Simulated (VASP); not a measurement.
A run of VASP 6.6.1:

Contents of INCAR:

```
PREC     = Accurate       # precision mode
ENCUT    = 600            # plane-wave cutoff, eV
EDIFF    = 1E-7           # SCF threshold, eV
ISMEAR   = -1             # smearing method
SIGMA    = 0.05           # smearing width, eV
LREAL    = F              # projectors in reciprocal space
LASPH    = T              # aspherical terms in the spheres
NELM     = 80             # most SCF steps
ALGO     = Normal         # electronic algorithm
ISIF     = 3              # what is computed and relaxed
LWAVE    = F              # write WAVECAR
LCHARG   = F              # write CHGCAR
GGA      = PE             # functional
IBRION   = 2              # ionic algorithm
NSW      = 40             # ionic steps
EDIFFG   = -0.01          # ionic threshold
PSTRESS  = 100
```

Contents of KPOINTS:

```
regular mesh
0
Gamma
  7 7 7
```

POSCAR

```
LaSi3Ir
1.0
   -2.1390000000      2.1390000000      4.9150000000
    2.1390000000     -2.1390000000      4.9150000000
    2.1390000000      2.1390000000     -4.9150000000
Ir La Si
1 1 3
Direct
    0.6553000000      0.6553000000      0.0000000000
    0.0000000000      0.0000000000      0.0000000000
    0.4112000000      0.4112000000      0.0000000000
    0.2615000000      0.7615000000      0.5000000000
    0.7615000000      0.2615000000      0.5000000000
```

Potentials or basis: VASP PAW PBE potentials, release 64 (Ir, La, Si).

Command:

```console
$ cat potpaw_PBE.64/Ir/POTCAR potpaw_PBE.64/La/POTCAR potpaw_PBE.64/Si/POTCAR > POTCAR
$ mpirun -np 1 vasp_std > vasp.out
```

Hardware: 1 thread of Intel(R) Xeon(R) Platinum 8488C (Sapphire Rapids), with other jobs on the host.

Task: How long does it take, and how much memory?

Result: It took 17 min on 1 thread of Intel(R) Xeon(R) Platinum 8488C (Sapphire Rapids), on a shared host, peak memory 0.43 GiB. Counts: scf iterations 112, k points 40, ion steps 13.
